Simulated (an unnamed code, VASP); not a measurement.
# GeS2 (P2_1/c) in two plane-wave programs

Aim: how closely do two programs agree when they are given the same cell, functional and k mesh? Of the first pair: The structure shown is the start of the unnamed-code relaxation below; VASP solves that cell, so the two are compared at the walk's first step.

Calculated with the unnamed code; plane waves, with VASP 6.6.1 beside it; PBEsol.

### Step 1. Set-up

The cell holds 48 atoms: 16 Ge and 32 S. Its edges and angles: a = 6.765 Å, b = 16.288 Å, c = 11.914 Å, α = 90.0°, β = 91.3°, γ = 90.0°.

### Step 2. The unnamed code: relaxation, PBEsol

The unnamed code runs on its PAW soft_1 files.

The two programs are compared at the cell with which this relaxation starts, whose forces are those of its first step.

File input.yaml:

```yaml
crystal:
  lattice:
    - [6.7649072, 0.0, 0.0]
    - [0.0, 16.2884316, 0.0]
    - [-0.2638578, 0.0, 11.910923]
  atoms:
    - { symbol: Ge, position: [0.16739585, 0.00235057, 0.28861276] }
    - { symbol: Ge, position: [0.83260415, 0.50235057, 0.21138724] }
    - { symbol: Ge, position: [0.16739585, 0.49764943, 0.78861276] }
    - { symbol: Ge, position: [0.66523183, 0.15462434, 0.77938149] }
    - { symbol: Ge, position: [0.83260415, 0.99764943, 0.71138724] }
    - { symbol: Ge, position: [0.16001966, 0.6530003, 0.28110542] }
    - { symbol: Ge, position: [0.33888477, 0.30883299, 0.72078325] }
    - { symbol: Ge, position: [0.83998034, 0.3469997, 0.71889458] }
    - { symbol: Ge, position: [0.33888477, 0.19116701, 0.22078325] }
    - { symbol: Ge, position: [0.33476817, 0.84537566, 0.22061851] }
    - { symbol: Ge, position: [0.66111523, 0.80883299, 0.77921675] }
    - { symbol: Ge, position: [0.83998034, 0.1530003, 0.21889458] }
    - { symbol: Ge, position: [0.16001966, 0.8469997, 0.78110542] }
    - { symbol: Ge, position: [0.33476817, 0.65462434, 0.72061851] }
    - { symbol: Ge, position: [0.66111523, 0.69116701, 0.27921675] }
    - { symbol: Ge, position: [0.66523183, 0.34537566, 0.27938149] }
    - { symbol: S, position: [0.6604935, 0.89392259, 0.63383203] }
    - { symbol: S, position: [0.65749965, 0.6808401, 0.71505132] }
    - { symbol: S, position: [0.58413491, 0.17015108, 0.10195012] }
    - { symbol: S, position: [0.3395065, 0.39392259, 0.86616797] }
    - { symbol: S, position: [0.84471156, 0.47188413, 0.79415822] }
    - { symbol: S, position: [0.83869708, 0.24291163, 0.35830471] }
    - { symbol: S, position: [0.83869708, 0.25708837, 0.85830471] }
    - { symbol: S, position: [0.08804428, 0.16965038, 0.10135581] }
    - { symbol: S, position: [0.27824467, 0.95978797, 0.1229459] }
    - { symbol: S, position: [0.77477586, 0.11172481, 0.61364653] }
    - { symbol: S, position: [0.72175533, 0.45978797, 0.3770541] }
    - { symbol: S, position: [0.72175533, 0.04021203, 0.8770541] }
    - { symbol: S, position: [0.34250035, 0.3191599, 0.28494868] }
    - { symbol: S, position: [0.16130292, 0.75708837, 0.64169529] }
    - { symbol: S, position: [0.08804428, 0.33034962, 0.60135581] }
    - { symbol: S, position: [0.91195572, 0.83034962, 0.89864419] }
    - { symbol: S, position: [0.15528844, 0.52811587, 0.20584178] }
    - { symbol: S, position: [0.3395065, 0.10607741, 0.36616797] }
    - { symbol: S, position: [0.65749965, 0.8191599, 0.21505132] }
    - { symbol: S, position: [0.91195572, 0.66965038, 0.39864419] }
    - { symbol: S, position: [0.84471156, 0.02811587, 0.29415822] }
    - { symbol: S, position: [0.22522414, 0.88827519, 0.38635347] }
    - { symbol: S, position: [0.27824467, 0.54021203, 0.6229459] }
    - { symbol: S, position: [0.58413491, 0.32984892, 0.60195012] }
    - { symbol: S, position: [0.77477586, 0.38827519, 0.11364653] }
    - { symbol: S, position: [0.41586509, 0.82984892, 0.89804988] }
    - { symbol: S, position: [0.15528844, 0.97188413, 0.70584178] }
    - { symbol: S, position: [0.34250035, 0.1808401, 0.78494868] }
    - { symbol: S, position: [0.22522414, 0.61172481, 0.88635347] }
    - { symbol: S, position: [0.6604935, 0.60607741, 0.13383203] }
    - { symbol: S, position: [0.16130292, 0.74291163, 0.14169529] }
    - { symbol: S, position: [0.41586509, 0.67015108, 0.39804988] }
basis:
  ecutwfc: 420
  xc_grid: 2
hamiltonian:
  xc: pbesol
  pseudopotentials: { kind: paw, paw: { folder: soft_1 }, xc_functional: pbe }
kpoints:
  mp_grid: { grid: [4, 2, 3] }
scf:
  occupations: { method: fermi_dirac, width: 0.01 }
  max_iter: 150
output:
  forces: true
  stress: true
relax:
  f_tol: 0.01
  max_steps: 60
  cell: {}
checkpoint:
  write: "../pbesol.run"
  compress: false
  write_wavefunctions: false
  write_every: 100000
```

On the command line:

```
> dft run input.yaml --threads 4 --pin off --max-ram 7536MiB --backend cpu --events-out ev --progress --plain --runs-dir out
```

Numbers of over 12 decimals in the logs are rounded to 6 here.

The log of the run:

```text
Engine: dft, aarch64-unknown-linux-gnu
Pseudopotentials: kind: paw
Pseudopotential: Ge, paw, valence charge 14, recommended cutoff 420 eV (normal), soft_1/Ge.paw
Pseudopotential: S, paw, valence charge 6, recommended cutoff 420 eV (normal), soft_1/S.paw
Functional definition: PBEsol
  exchange = pbesol_x
  correlation = pbesol_c
Crystal: 48 atoms, lattice volume = 1312.461 Å³
Basis set: ecut = 420 eV, 25699 PW (Γ), exchange–correlation on 96×240×160 points (8 copies of the dense FFT grid, shifted against one another)
Bands: 256, of which v1, the nominal top of the filled ones, is band 208 counted from 1 (207 counted from 0)
Symmetry: 4 space group operations
Space group: P21/c (ITA 14), of the structure as read, at distance tolerance 1.1e-4 Å
k-points: 14 of 24
Non-local potential: Ge, projectors of the file, l = 0: 2, l = 1: 2, l = 2: 3, l = 3: 1
Non-local potential: S, projectors of the file, l = 0: 2, l = 1: 2, l = 2: 1
PAW form: soft (Blöchl's): semilocal exchange-correlation on the pseudo side does not see the compensation charge
PAW frozen core: Ge, regenerated for the run's functional, and the local potential with it (the file was generated under x = pbe(κ = 0.804, μ = 0.219515), c = pbe(β = 0.066725))
PAW frozen core: S, regenerated for the run's functional, and the local potential with it (the file was generated under x = pbe(κ = 0.804, μ = 0.219515), c = pbe(β = 0.066725))
PAW one-centre angular grid: Ge, 590 points (default); XC on 64 Gauss nodes
PAW one-centre angular grid: S, 110 points (default); XC on 64 Gauss nodes
Initial density: superposition of atomic densities (chi_scale 0.1, normalization cell, long waves kept (reshape's long-wave potential 0.09 eV rms))
Initial wavefunctions: pseudopotential atomic-orbital guess
Functional: x = pbesol(κ = 0.804, μ = 0.123457), c = pbesol(β = 0.046)
SCF iter   1: F=—  HF=-96393.765381 eV  |F-HF|=—  |Δ(HF+E_count)|=         —  Δρ=3.83e-2  dr2=1.72e1  ethr=3.10e-3  ⟨swp⟩=7.7  Hψ=15711  notcnv=0  defer=125
preconditioner: auto → Resta (q_TF=auto, 2.253 Å⁻¹)  ε∞=3.8  [insulator: Δε(μ)=2.375 eV  Ē_g=9.746 eV  σ=0.010 eV  W_gap=1.00  n_scr=266 (ndim 8)  ℏωp=16.4 eV  f_vac=0.126  D(μ)=0.00/eV (n_scr^D=0)  ε∞_Penn≈3.8]
SCF iter   2: F=—  HF=-96389.660937 eV  |F-HF|=—  |Δ(HF+E_count)|=    4.10e0  Δρ=1.95e-2  dr2=4.12e0  ethr=3.10e-3  ⟨swp⟩=3.9  Hψ=5567  notcnv=0  defer=560
SCF iter   3: F=—  HF=-96388.607134 eV  |F-HF|=—  |Δ(HF+E_count)|=    1.05e0  Δρ=3.58e-3  dr2=1.53e-1  ethr=9.90e-4  ⟨swp⟩=3.5  Hψ=5399  notcnv=0  defer=560
SCF iter   4: F=—  HF=-96388.525938 eV  |F-HF|=—  |Δ(HF+E_count)|=   8.12e-2  Δρ=1.49e-3  dr2=3.56e-2  ethr=3.67e-5  ⟨swp⟩=3.1  Hψ=6161  notcnv=0  defer=560
SCF iter   5: F=—  HF=-96388.542422 eV  |F-HF|=—  |Δ(HF+E_count)|=   1.65e-2  Δρ=4.76e-4  dr2=4.71e-3  ethr=8.57e-6  ⟨swp⟩=3.2  Hψ=6241  notcnv=0  defer=560
SCF iter   6: F=—  HF=-96388.548210 eV  |F-HF|=—  |Δ(HF+E_count)|=   5.79e-3  Δρ=1.70e-4  dr2=8.06e-4  ethr=1.13e-6  ⟨swp⟩=3.0  Hψ=6126  notcnv=0  defer=560
SCF iter   7: F=—  HF=-96388.549257 eV  |F-HF|=—  |Δ(HF+E_count)|=   1.05e-3  Δρ=5.57e-5  dr2=7.40e-5  ethr=1.94e-7  ⟨swp⟩=2.0  Hψ=4789  notcnv=0  defer=560
SCF iter   8: F=—  HF=-96388.549245 eV  |F-HF|=—  |Δ(HF+E_count)|=   1.21e-5  Δρ=2.55e-5  dr2=2.09e-5  ethr=1.78e-8  ⟨swp⟩=2.0  Hψ=6376  notcnv=0  defer=560
SCF iter   9: F=—  HF=-96388.549261 eV  |F-HF|=—  |Δ(HF+E_count)|=   1.61e-5  Δρ=9.19e-6  dr2=2.57e-6  ethr=5.03e-9  ⟨swp⟩=2.0  Hψ=5936  notcnv=0  defer=560
SCF iter  10: F=—  HF=-96388.549263 eV  |F-HF|=—  |Δ(HF+E_count)|=   2.00e-6  Δρ=2.77e-6  dr2=1.65e-7  ethr=6.19e-10  ⟨swp⟩=2.0  Hψ=5376  notcnv=0  defer=560
SCF iter  11: F=-96388.549263 eV  HF=-96388.549263 eV  |F-HF|=1.93e-8  |Δ(HF+E_count)|=   2.27e-7  Δρ=1.51e-6  dr2=4.65e-8  ethr=2.40e-11  ⟨swp⟩=5.0  Hψ=11978  notcnv=0
SCF 1 converged in 11 iterations: F = -96388.549263 eV  dr2 = 4.65e-8
  greatest PAW one-centre occupation: 0.998 electrons in one spin orbital (limit 2), on the Ge atom at site 4 (counted from 0), in its partial waves of l = 2
relax step   1: F+E_penalty+E_count = -96388.54926335 eV  Δ(F+E_penalty+E_count) = +0.000e0 eV  max|allowed force component| = 1.933e-1 eV/Å  Δτ_max = 0.0000 Å  P = +0.348 GPa  Ω = 1312.461 Å³  (11 SCF iters, dr2 threshold 1.00e-7 eV, accepted)
Crystal: 48 atoms, lattice volume = 1289.612 Å³
Basis set: ecut = 420 eV, 25219 PW (Γ), exchange–correlation on 96×240×160 points (8 copies of the dense FFT grid, shifted against one another)
Initial density: handed on by an earlier stage of this run
Initial wavefunctions: those handed on with the density
iter 1 solved again at ethr=1.20e-5 eV; its pass at ethr=3.10e-3 eV (dr2=5.00e-2 eV) is discarded
SCF iter   1: F=—  HF=-96388.596709 eV  |F-HF|=—  |Δ(HF+E_count)|=         —  Δρ=2.96e-3  dr2=5.14e-2  ethr=1.20e-5  ⟨swp⟩=9.6  Hψ=19313  notcnv=0  defer=5
[...]
relax step   8: F+E_penalty+E_count = -96388.61470423 eV  Δ(F+E_penalty+E_count) = +3.569e-3 eV  max|allowed force component| = 7.316e-3 eV/Å  Δτ_max = 0.0000 Å  P = -0.003 GPa  Ω = 1293.371 Å³  stress off target by 9.30e-3 GPa  SCF on the basis re-selected at this cell (its energy is not comparable with the rows above)  (5 SCF iters)
[...]
E sigma→0 (E₀):  -96388.614704 eV
Fermi energy:    3.915441 eV
--- Per-component energies (eV) ---
  E_band       = -4064.914737
  E_kinetic    = 4829.067872
  E_local      = -57129.898239  (includes V_loc(G=0)·N_el)
  E_nonlocal   = 4674.820330
  E_hartree    = 26135.679367
  E_xc         = -3922.751818
  E_vxc        = -3644.715241  (∫ρ·V_xc dr)
  E_paw        = -50563.375517  (= ΣΔE_a)
  E_vpaw       = -5065.551173  (= ΣTr[D̂ρ^β])
  E_aug_tail   = 0.000216  (compensation charges beyond the density's cutoff)
  E_ewald      = -20428.826299
  E_core_change = 16.669384  (= ΣΔE_core)
  E_smearing   = -0.000000  (= −TS)
  E_closure    = -0.000000  (closes the sum)
  Σ components = -96388.614704   (vs F -96388.614704, Δ=0.00e0)
--- Forces (eV/Å), atoms counted from 1 ---
  atom   1  Ge     0.00022600    -0.00234668     0.00421588
  atom   2  Ge    -0.00022600    -0.00234668    -0.00421588
  atom   3  Ge     0.00022600     0.00234668     0.00421588
  atom   4  Ge     0.00078662    -0.00056078    -0.00472936
  atom   5  Ge    -0.00022600     0.00234668    -0.00421588
  atom   6  Ge     0.00219142    -0.00168675    -0.00403905
  atom   7  Ge     0.00153898     0.00164186     0.00731606
  atom   8  Ge    -0.00219142     0.00168675     0.00403905
  atom   9  Ge     0.00153898    -0.00164186     0.00731606
  atom  10  Ge    -0.00078662     0.00056078     0.00472936
  atom  11  Ge    -0.00153898     0.00164186    -0.00731606
  atom  12  Ge    -0.00219142    -0.00168675     0.00403905
  atom  13  Ge     0.00219142     0.00168675    -0.00403905
  atom  14  Ge    -0.00078662    -0.00056078     0.00472936
  atom  15  Ge    -0.00153898    -0.00164186    -0.00731606
  atom  16  Ge     0.00078662     0.00056078    -0.00472936
  atom  17  S      0.00144932    -0.00112375     0.00418491
  atom  18  S      0.00190179    -0.00065701     0.00121464
  atom  19  S      0.00167834     0.00066887     0.00053856
  atom  20  S     -0.00144932    -0.00112375    -0.00418491
  atom  21  S      0.00210297    -0.00015413    -0.00315988
  atom  22  S      0.00239459    -0.00180192    -0.00072694
  atom  23  S      0.00239459     0.00180192    -0.00072694
  atom  24  S      0.00119954     0.00046951     0.00001160
[...]
atom  41  S     -0.00049898    -0.00140256     0.00142397
  atom  42  S     -0.00167834    -0.00066887    -0.00053856
  atom  43  S     -0.00210297    -0.00015413     0.00315988
  atom  44  S     -0.00190179    -0.00065701    -0.00121464
  atom  45  S      0.00049898     0.00140256    -0.00142397
  atom  46  S      0.00144932     0.00112375     0.00418491
  atom  47  S     -0.00239459    -0.00180192     0.00072694
  atom  48  S     -0.00167834     0.00066887    -0.00053856
  max |Σ_I F_I| component: 3.14e-18 eV/Å
--- Stress (GPa, compression-positive) ---
       -0.005362       0.000000      -0.002513
        0.000000       0.004859       0.000000
       -0.002513       0.000000      -0.007696
  P = ⅓ Tr σ = -0.0027 GPa (-0.027 kbar)
--- Relaxed structure (7 steps of the walk, 7 accepted, 1 SCFs on fresh bases) ---
  F+E_penalty+E_count = -96388.61470423 eV   max|allowed force component| = 7.316e-3 eV/Å   (the final SCF, on the basis selected at the relaxed cell)
  cell:  # Å, volume = 1293.3708 Å³
    - [6.737956, 0.0, 0.018795]
    - [0.0, 16.213115, 0.0]
    - [-0.229714, 0.0, 11.838725]
  atoms:
    - { symbol: Ge, position: [0.167488, -0.00103988, 0.290171] }
    - { symbol: Ge, position: [0.832512, 0.498960, 0.209829] }
    - { symbol: Ge, position: [0.167488, 0.501040, 0.790171] }
    - { symbol: Ge, position: [0.665623, 0.157487, 0.784233] }
    - { symbol: Ge, position: [0.832512, 1.001040, 0.709829] }
    - { symbol: Ge, position: [0.157208, 0.650419, 0.274137] }
    - { symbol: Ge, position: [0.341378, 0.311488, 0.726561] }
    - { symbol: Ge, position: [0.842792, 0.349581, 0.725863] }
    - { symbol: Ge, position: [0.341378, 0.188512, 0.226561] }
    - { symbol: Ge, position: [0.334377, 0.842513, 0.215767] }
    - { symbol: Ge, position: [0.658622, 0.811488, 0.773439] }
    - { symbol: Ge, position: [0.842792, 0.150419, 0.225863] }
    - { symbol: Ge, position: [0.157208, 0.849581, 0.774137] }
    - { symbol: Ge, position: [0.334377, 0.657487, 0.715767] }
    - { symbol: Ge, position: [0.658622, 0.688512, 0.273439] }
    - { symbol: Ge, position: [0.665623, 0.342513, 0.284233] }
    - { symbol: S, position: [0.654999, 0.899006, 0.629072] }
    - { symbol: S, position: [0.658668, 0.683891, 0.704017] }
    - { symbol: S, position: [0.590712, 0.171969, 0.105956] }
    - { symbol: S, position: [0.345001, 0.399006, 0.870928] }
    - { symbol: S, position: [0.842956, 0.475140, 0.802331] }
    - { symbol: S, position: [0.845767, 0.241712, 0.365736] }
    - { symbol: S, position: [0.845767, 0.258288, 0.865736] }
    - { symbol: S, position: [0.092647, 0.163834, 0.105502] }
    - { symbol: S, position: [0.275549, 0.959351, 0.120620] }
    - { symbol: S, position: [0.771669, 0.117496, 0.614582] }
    - { symbol: S, position: [0.724451, 0.459351, 0.379380] }
    - { symbol: S, position: [0.724451, 0.040649, 0.879380] }
    - { symbol: S, position: [0.341332, 0.316109, 0.295983] }
    - { symbol: S, position: [0.154233, 0.758288, 0.634264] }
    - { symbol: S, position: [0.092647, 0.336166, 0.605502] }
    - { symbol: S, position: [0.907353, 0.836166, 0.894498] }
    - { symbol: S, position: [0.157044, 0.524860, 0.197669] }
    - { symbol: S, position: [0.345001, 0.100994, 0.370928] }
    - { symbol: S, position: [0.658668, 0.816109, 0.204017] }
    - { symbol: S, position: [0.907353, 0.663834, 0.394498] }
    - { symbol: S, position: [0.842956, 0.024860, 0.302331] }
    - { symbol: S, position: [0.228331, 0.882504, 0.385418] }
    - { symbol: S, position: [0.275549, 0.540649, 0.620620] }
    - { symbol: S, position: [0.590712, 0.328031, 0.605956] }
    - { symbol: S, position: [0.771669, 0.382504, 0.114582] }
    - { symbol: S, position: [0.409288, 0.828031, 0.894044] }
    - { symbol: S, position: [0.157044, 0.975140, 0.697669] }
    - { symbol: S, position: [0.341332, 0.183891, 0.795983] }
    - { symbol: S, position: [0.228331, 0.617496, 0.885418] }
    - { symbol: S, position: [0.654999, 0.600994, 0.129072] }
    - { symbol: S, position: [0.154233, 0.741712, 0.134264] }
    - { symbol: S, position: [0.409288, 0.671969, 0.394044] }
[key lines of the parts left out:]
SCF converged after 5 iterations
Free energy (F): -96388.614704 eV
```

Elapsed: 39 min, on 4 threads of Arm Neoverse N1, shared host; peak memory 6 GiB.

Reading the cycles: dr2 is the Hartree energy of the density residual (eV), the measure of convergence; HF is the Harris–Foulkes estimate of the energy, which meets the free energy F at convergence.

(Continued in part 2 of 2.)

[Lines on the potential files, build, host, timing and source positions are cut from VASP's logs without a mark.]

[Logs are printed without paths, hosts, clocks, repeated set-up lines and the standing remarks that a program may print on its own settings, such as how far it seeks lower states.]

[Hosts, paths, dates, database ids (printed as entryN), source tags and the programs' standing remarks are cut or masked in the printed files.]

[VASP runs that did not converge can be left out without a line of their own.]
